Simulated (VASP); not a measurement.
# Si64C (a cell with a defect) in VASP: further runs

Runs on Si64C (a cell with a defect). Level: HSE06. Tasks: single point.

All numbers are computed with VASP 6.6.1; they aren't measurements. Logs are shortened: lines on timing, memory, paths and dates and some standing lists are left out, and cuts for length are marked.

### Step 1. The cell of the first run

The cell holds a defect, 65 atoms: a = 10.939 Å, b = 10.939 Å, c = 10.939 Å, α = 90.00°, β = 90.00°, γ = 90.00°.

### Step 2. Single point, HSE06

Input file POSCAR:

```
Si64C
1.0
   10.9394001200      0.0000000000      0.0000000000
    0.0000000000     10.9394001200      0.0000000000
    0.0000000000      0.0000000000     10.9394001200
Si C
64 1
Direct
    0.1247996825      0.1248716072      0.1252615984
    0.1275384573      0.3771097567      0.3750668866
    0.3769872202      0.1276558523      0.3750600770
    0.3740407851      0.3741110180      0.1202478464
   -0.0001135913      0.0000032496     -0.0005924700
    0.0017564891      0.2496180986      0.2517927233
    0.2495189338      0.0018454458      0.2518389655
    0.2483224580      0.2484592828     -0.0021423917
    0.1303428129      0.1304703958      0.6228124977
    0.1215981462      0.3749149835      0.8763868098
    0.3747381801      0.1218454865      0.8762818650
    0.3870502488      0.3871841209      0.6468862022
   -0.0000436843      0.0001741005      0.5011049431
    0.0003437711      0.2503425521      0.7476959246
    0.2502491168      0.0004248031      0.7476508263
    0.2624185554      0.2625286464      0.5016451193
    0.1208910971      0.6272424144      0.1228732354
    0.1245907099      0.8751788726      0.3759120509
    0.3652724938      0.6342703192      0.3538333487
    0.3727826383      0.8789313742      0.1231856855
   -0.0002959294      0.5000728791      0.0003970508
   -0.0020155473      0.7502445399      0.2518156372
    0.2444937811      0.4988550881      0.2402133203
    0.2471612078      0.7529147394      0.0000520534
    0.1256637320      0.6240321163      0.6240715963
    0.1235538735      0.8763888836      0.8720776446
    0.3724543442      0.6274177226      0.8780398827
    0.3758499518      0.8742037288      0.6241027037
   -0.0001385128      0.4999771258      0.4992887445
   -0.0004404657      0.7496070124      0.7477523012
    0.2453372136      0.5020980905      0.7562637932
    0.2512057453      0.7486683617      0.4991320369
    0.6271165828      0.1210907803      0.1229492539
    0.6340316397      0.3655300379      0.3540904394
    0.8749959250      0.1247656148      0.3758453299
    0.8787389692      0.3728998771      0.1232499210
    0.4998777087      0.0000457904      0.0004031480
    0.4987730631      0.2446942501      0.2403291913
    0.7501393447     -0.0019317609      0.2517712032
    0.7528091762      0.2472740429      0.0000732870
    0.6240047770      0.1257128503      0.6241207058
    0.6273200446      0.3725460928      0.8780633024
    0.8762638244      0.1236819624      0.8720796510
    0.8741554314      0.3758789075      0.6241520720
    0.4998751412     -0.0000155789      0.4992879009
    0.5020545888      0.2454742157      0.7562184512
    0.7495258007     -0.0003555099      0.7477937231
    0.7485813657      0.2512962410      0.4991690392
    0.6257539976      0.6258285400      0.1202536387
    0.6228146545      0.8722896576      0.3752367522
    0.8721809447      0.6229487867      0.3752248228
    0.8749810788      0.8750546085      0.1253069546
    0.4998697498      0.4999815351     -0.0015251167
    0.5010935900      0.7550735080      0.2405313111
    0.7548962533      0.5011788722      0.2406352074
    0.7514385745      0.7515734719     -0.0021359364
    0.6131511496      0.6132887230      0.6468263870
    0.6249522089      0.8782167894      0.8763393667
    0.8779637507      0.6251279379      0.8762280864
    0.8697564451      0.8698805413      0.6229968280
    0.4992948525      0.4996601758      0.4430348429
    0.4978044068      0.7545203649      0.7562713927
    0.7543793819      0.4978473648      0.7562225233
    0.7377603147      0.7378629573      0.5019979857
    0.4998428814      0.5004978010      0.6018489471
```

Input file INCAR.step1:

```
PREC = Accurate ; ENCUT = 520
EDIFF = 1E-5 ; ISMEAR = -1
SIGMA = 0.01 ; LREAL = Auto
LASPH = T ; NELM = 80
ALGO = Normal ; ISIF = 2
LWAVE = T ; LCHARG = F
NBANDS = 168 ; GGA = PE
LUSENCCL = F
```

Input file INCAR.step2:

```
PREC = Accurate ; ENCUT = 520
EDIFF = 1E-7 ; ISMEAR = -1
SIGMA = 0.01 ; LREAL = Auto
LASPH = T ; NELM = 80
ALGO = Normal ; ISIF = 2
LWAVE = F ; LCHARG = F
GGA = PE ; LHFCALC = T
HFSCREEN = 0.2079 ; PRECFOCK = Fast
NBANDS = 168 ; ISTART = 1
LUSENCCL = F
```

Input file KPOINTS:

```
Automatic mesh
0
Gamma
  1 1 1
```

Potentials or basis: VASP PAW PBE potentials, release 64 (Si, C).

On the command line:

```console
$ cat potpaw_PBE.64/Si/POTCAR potpaw_PBE.64/C/POTCAR > POTCAR
$ cp INCAR.step1 INCAR
$ mpirun -np 1 vasp_gam > vasp.out
$ cp INCAR.step2 INCAR
$ mpirun -np 1 vasp_gam > vasp.out
```

OUTCAR:

```text
PREC = Accurate
   ENCUT = 520
   EDIFF = 1E-7
   ISMEAR = -1
   LREAL = Auto
   LASPH = T
   NELM = 80
   ISIF = 2
   GGA = PE
   LHFCALC = T
   HFSCREEN = 0.2079
   PRECFOCK = Fast
   ISTART = 1

 ion  position               nearest neighbor table
   1  0.125  0.125  0.125-   6 2.36   7 2.36   8 2.37   5 2.37
   2  0.128  0.377  0.375-  23 2.36  29 2.37   6 2.38  16 2.38
   3  0.377  0.128  0.375-  38 2.36  45 2.37   7 2.38  16 2.38
   4  0.374  0.374  0.120-  53 2.36   8 2.36  38 2.36  23 2.36
   5  1.000  0.000  0.999-  26 2.37  43 2.37   1 2.37  52 2.37
   6  0.002  0.250  0.252-   1 2.36  36 2.37  35 2.37   2 2.38
   7  0.250  0.002  0.252-   1 2.36  20 2.37  18 2.37   3 2.38
   8  0.248  0.248  0.998-   4 2.36   1 2.37  11 2.37  10 2.37
   9  0.130  0.130  0.623-  14 2.37  15 2.37  13 2.42  16 2.44
  10  0.122  0.375  0.876-  21 2.34  31 2.34  14 2.37   8 2.37
  11  0.375  0.122  0.876-  37 2.34  46 2.34  15 2.37   8 2.37
  12  0.387  0.387  0.647-  65 1.82  31 2.33  46 2.33  16 2.50  61 2.83
  13  1.000  0.000  0.501-  35 2.37  18 2.37  60 2.42   9 2.42
  14  0.000  0.250  0.748-  10 2.37   9 2.37  43 2.37  44 2.37
  15  0.250  0.000  0.748-  11 2.37   9 2.37  26 2.37  28 2.37
  16  0.262  0.263  0.502-   3 2.38   2 2.38   9 2.44  12 2.50
  17  0.121  0.627  0.123-  23 2.33  21 2.34  24 2.37  22 2.37
[... 37 lines left out ...]
  55  0.755  0.501  0.241-  36 2.34  34 2.34  51 2.36  49 2.36
  56  0.751  0.752  0.998-  49 2.36  52 2.37  59 2.37  58 2.37
  57  0.613  0.613  0.647-  65 1.82  62 2.33  63 2.33  64 2.50  61 2.84
  58  0.625  0.878  0.876-  37 2.34  62 2.34  47 2.37  56 2.37
  59  0.878  0.625  0.876-  63 2.34  21 2.34  30 2.37  56 2.37
  60  0.870  0.870  0.623-  47 2.37  30 2.37  13 2.42  64 2.43
  61  0.499  0.500  0.443-  65 1.74  19 2.30  34 2.30  12 2.83  57 2.84
  62  0.498  0.755  0.756-  57 2.33  58 2.34  28 2.36  27 2.36
  63  0.754  0.498  0.756-  57 2.33  59 2.34  44 2.36  42 2.36
  64  0.738  0.738  0.502-  51 2.38  50 2.38  60 2.43  57 2.50
  65  0.500  0.500  0.602-  61 1.74  57 1.82  12 1.82

  LATTYP: Found a simple cubic cell.
 ALAT       =    10.9394001200

  Lattice vectors:

 A1 = (  10.9394001200,   0.0000000000,   0.0000000000)
 A2 = (   0.0000000000,  10.9394001200,   0.0000000000)
 A3 = (   0.0000000000,   0.0000000000,  10.9394001200)

Analysis of symmetry for initial positions (statically):
=====================================================================
 Subroutine PRICEL returns:
 Original cell was already a primitive cell.

 Routine SETGRP: Setting up the symmetry group for a
 simple cubic supercell.

 Subroutine GETGRP returns: Found  1 space group operations
 (whereof  1 operations were pure point group operations)
 out of a pool of 48 trial point group operations.

The static configuration has the point symmetry C_1 .

Analysis of symmetry for dynamics (positions and initial velocities):
=====================================================================
 Subroutine PRICEL returns:
 Original cell was already a primitive cell.

 Routine SETGRP: Setting up the symmetry group for a
 simple cubic supercell.

 Subroutine GETGRP returns: Found  1 space group operations
 (whereof  1 operations were pure point group operations)
 out of a pool of 48 trial point group operations.

The dynamic configuration has the point symmetry C_1 .

 Subroutine INISYM returns: Found  1 space group operations
 (whereof  1 operations are pure point group operations),
 and found     1 'primitive' translations

----------------------------------------------------------------------------------------

                                     Primitive cell

  volume of cell :    1309.1232
[... 156 lines left out ...]
     0.000000000  0.091412691  0.000000000     0.000000000  1.000000000  0.000000000
     0.000000000  0.000000000  0.091412691     0.000000000  0.000000000  1.000000000

  Length of vectors
     0.091412691  0.091412691  0.091412691

  Shift w.r.t. Gamma in fractional coordinates (k-lattice)
     0.000000000  0.000000000  0.000000000

[... 39 lines left out ...]
   IMIX   =      1    mixing-type and parameters
     AMIX     =   0.40;   BMIX     =  1.00
     AMIX_MAG =   1.60;   BMIX_MAG =  1.00
  volume/ion in A,a.u.               =      20.14       135.91
  Fermi-wavevector in a.u.,A,eV,Ry     =   0.955152  1.804975 12.412801  0.912315
  Thomas-Fermi vector in A             =   2.083964
   LORBIT       =      0    0 simple, 1 ext, 2 COOP (PROOUT), +10 PAW based schemes
   GGA     = PE    functional components
   LHFCALC =     T    Hartree Fock is set to
   PRECFOCK=fast      Normal, Fast or Accurate (Low or Medium for compatibility)
   ENCUT4O =  -1.0   cutoff for four orbital integrals eV
   NKREDX  =     1    reduce k-point grid by
   NKREDY  =     1    reduce k-point grid by
   NKREDZ  =     1    reduce k-point grid by
   AEXX    =    0.2500 exact exchange contribution
   HFSCREEN=    0.2079 screening length (either q_TF or 0.3 A-1)
   HFSCREENC=   0.2079 screening length for correlation (either q_TF or 0.3 A-1)
   ENCUTFOCK=  -1.0 apply spherical cutoff to Coloumb kernel
   IVDW    =     0    specifies the selected vdW correction
   LEPSILON=     F    determine dielectric tensor
   LRPA    =     F    only Hartree local field effects (RPA)
 non-spin polarized calculation
  energy-cutoff  :      520.00
  volume of cell :     1309.12
 maximum number of plane-waves:     17637
 NGX is ok and might be reduce to    84
  NGX = 42; NGY = 42; NGZ = 42

 number of electron     259.9999991 magnetization

 Free energy of the ion-electron system (eV)
  ---------------------------------------------------
  ext. energy  EPLUGINS =         0.00000000
  ---------------------------------------------------
  free energy    TOTEN  =      -403.34330655 eV

  energy without entropy =     -403.34330655  energy(sigma->0) =     -403.34330655

 E-fermi :   5.6354     XC(G=0):  -7.7942

 val. band max:        5.3749209586   @ k =   0.0000   0.0000   0.0000
 cond. band min:       6.1964250140   @ k =   0.0000   0.0000   0.0000
 fundamental gap:      0.8215040553
 Fermi energy:         5.6354193979

 k-point     1 :       0.0000    0.0000    0.0000
  band No.  band energies     occupation
      1      -9.0323      2.00000
      2      -7.6877      2.00000
      3      -6.7494      2.00000
      4      -6.6701      2.00000
      5      -6.6643      2.00000
      6      -6.6185      2.00000
[... 134 lines left out ...]
    141       7.1786      0.00000
    142       7.3473      0.00000
 [bands above 142 left out]

------------------------ aborting loop because EDIFF is reached ----------------------------------------

  FORCE on cell =-STRESS in cart. coord.  units (eV):
  Direction    XX          YY          ZZ          XY          YZ          ZX
  --------------------------------------------------------------------------------------
  -------------------------------------------------------------------------------------
  Total      -10.5176517    -10.5204951      4.7584444     -4.8929420      0.0941696      0.0874048
  in kB      -12.8720834    -12.8755633      5.8236473     -5.9882528      0.1152499      0.1069708
  external PRESSURE =      -6.6413332 kB  Pullay stress =       0.0000000 kB

 VOLUME and BASIS-vectors are now :
 -----------------------------------------------------------------------------
  energy-cutoff  :      520.00
  volume of cell :     1309.12
      direct lattice vectors                 reciprocal lattice vectors
    10.939400120  0.000000000  0.000000000     0.091412691  0.000000000  0.000000000
     0.000000000 10.939400120  0.000000000     0.000000000  0.091412691  0.000000000
     0.000000000  0.000000000 10.939400120     0.000000000  0.000000000  0.091412691

 POSITION                                       TOTAL-FORCE (eV/Angst)
 -----------------------------------------------------------------------------------
      1.36523      1.36602      1.37029        -0.001733     -0.000130      0.004878
      1.39519      4.12535      4.10301        -0.002729      0.001865     -0.000929
      4.12401      1.39648      4.10293         0.004702     -0.002160      0.001922
      4.09178      4.09255      1.31544        -0.002946      0.000968      0.001420
     10.93816      0.00004     10.93292        -0.001728     -0.002416      0.001965
      0.01921      2.73067      2.75446        -0.003120      0.003386     -0.000644
[... 57 lines left out ...]
      8.07066      8.07178      5.49156         0.001926      0.004159     -0.008438
      5.46798      5.47515      6.58387        -0.004502     -0.002704      0.005146
 -----------------------------------------------------------------------------------
    total drift:                                0.002215      0.004894      0.031571

  FREE ENERGIE OF THE ION-ELECTRON SYSTEM (eV)
  ---------------------------------------------------
  free  energy   TOTEN  =      -403.3433065517 eV

  energy  without entropy=     -403.3433065517  energy(sigma->0) =     -403.34330655
```

It took 4.5 min on 1 × NVIDIA H100 80GB with 1 thread of Intel Xeon Platinum 8481C at 2.70GHz (Sapphire Rapids), shared host; peak memory 1.6 GiB.

What came out:

| Item | Value |
| --- | --- |
| Free energy | -403.3433 eV |
| Pressure | -0.7 GPa |
| Largest force | 0.018 eV/Å |
| Band gap on the k mesh | 0.82 eV |

Forces in eV/Å, atoms in the order of the input:
```
Si  -0.002  0.000  0.005
Si  -0.003  0.002 -0.001
Si   0.005 -0.002  0.002
Si  -0.003  0.001  0.001
Si  -0.002 -0.002  0.002
Si  -0.003  0.003 -0.001
Si   0.001 -0.002 -0.003
Si  -0.003  0.000  0.001
Si  -0.006 -0.008  0.004
Si   0.003  0.004 -0.004
Si   0.005 -0.002 -0.002
Si   0.001  0.000  0.003
Si  -0.002 -0.004  0.002
Si  -0.002  0.002  0.006
Si   0.002 -0.003  0.003
Si  -0.004 -0.002  0.001
Si   0.002 -0.003  0.003
Si   0.004  0.002 -0.001
Si   0.014 -0.011 -0.002
Si   0.006 -0.004 -0.002
Si   0.002 -0.003  0.000
Si   0.001  0.002 -0.006
Si   0.002  0.002  0.002
Si  -0.004  0.000  0.000
Si   0.001  0.002  0.004
Si   0.003 -0.001 -0.003
Si   0.001  0.002 -0.004
Si  -0.002  0.000  0.002
Si   0.002 -0.001 -0.001
Si   0.001  0.002  0.000
Si   0.003  0.000 -0.001
Si  -0.004  0.002  0.000
Si  -0.002 -0.001  0.001
Si  -0.010  0.013 -0.004
Si   0.005  0.002 -0.001
Si  -0.001  0.006 -0.004
Si  -0.002 -0.001  0.000
Si   0.003  0.000  0.002
Si  -0.002  0.001 -0.004
Si  -0.001 -0.005  0.001
Si  -0.004  0.003 -0.001
Si   0.001  0.003 -0.004
Si   0.001  0.001 -0.001
Si  -0.002  0.004 -0.003
Si   0.001  0.004  0.000
Si  -0.002  0.003 -0.003
Si   0.001 -0.001  0.003
Si  -0.002 -0.001  0.001
Si  -0.001  0.001  0.000
Si   0.000 -0.001 -0.004
Si  -0.001 -0.004 -0.001
Si   0.000  0.002  0.006
Si   0.001  0.001 -0.002
Si  -0.008  0.003  0.000
Si   0.003 -0.008  0.000
Si  -0.004  0.001  0.001
Si  -0.004 -0.004  0.001
Si  -0.002  0.000  0.002
Si   0.004 -0.004  0.004
Si   0.007  0.004  0.008
Si   0.007  0.003 -0.002
Si  -0.001 -0.004 -0.001
Si  -0.004  0.001 -0.003
Si   0.002  0.004 -0.008
C   -0.005 -0.003  0.005
```

Caveat: the k points lie up to 0.57 Å⁻¹ apart; the PAW data sets were made with another functional, which shifts forces and pressure a little.

[end of part 1 of 2]
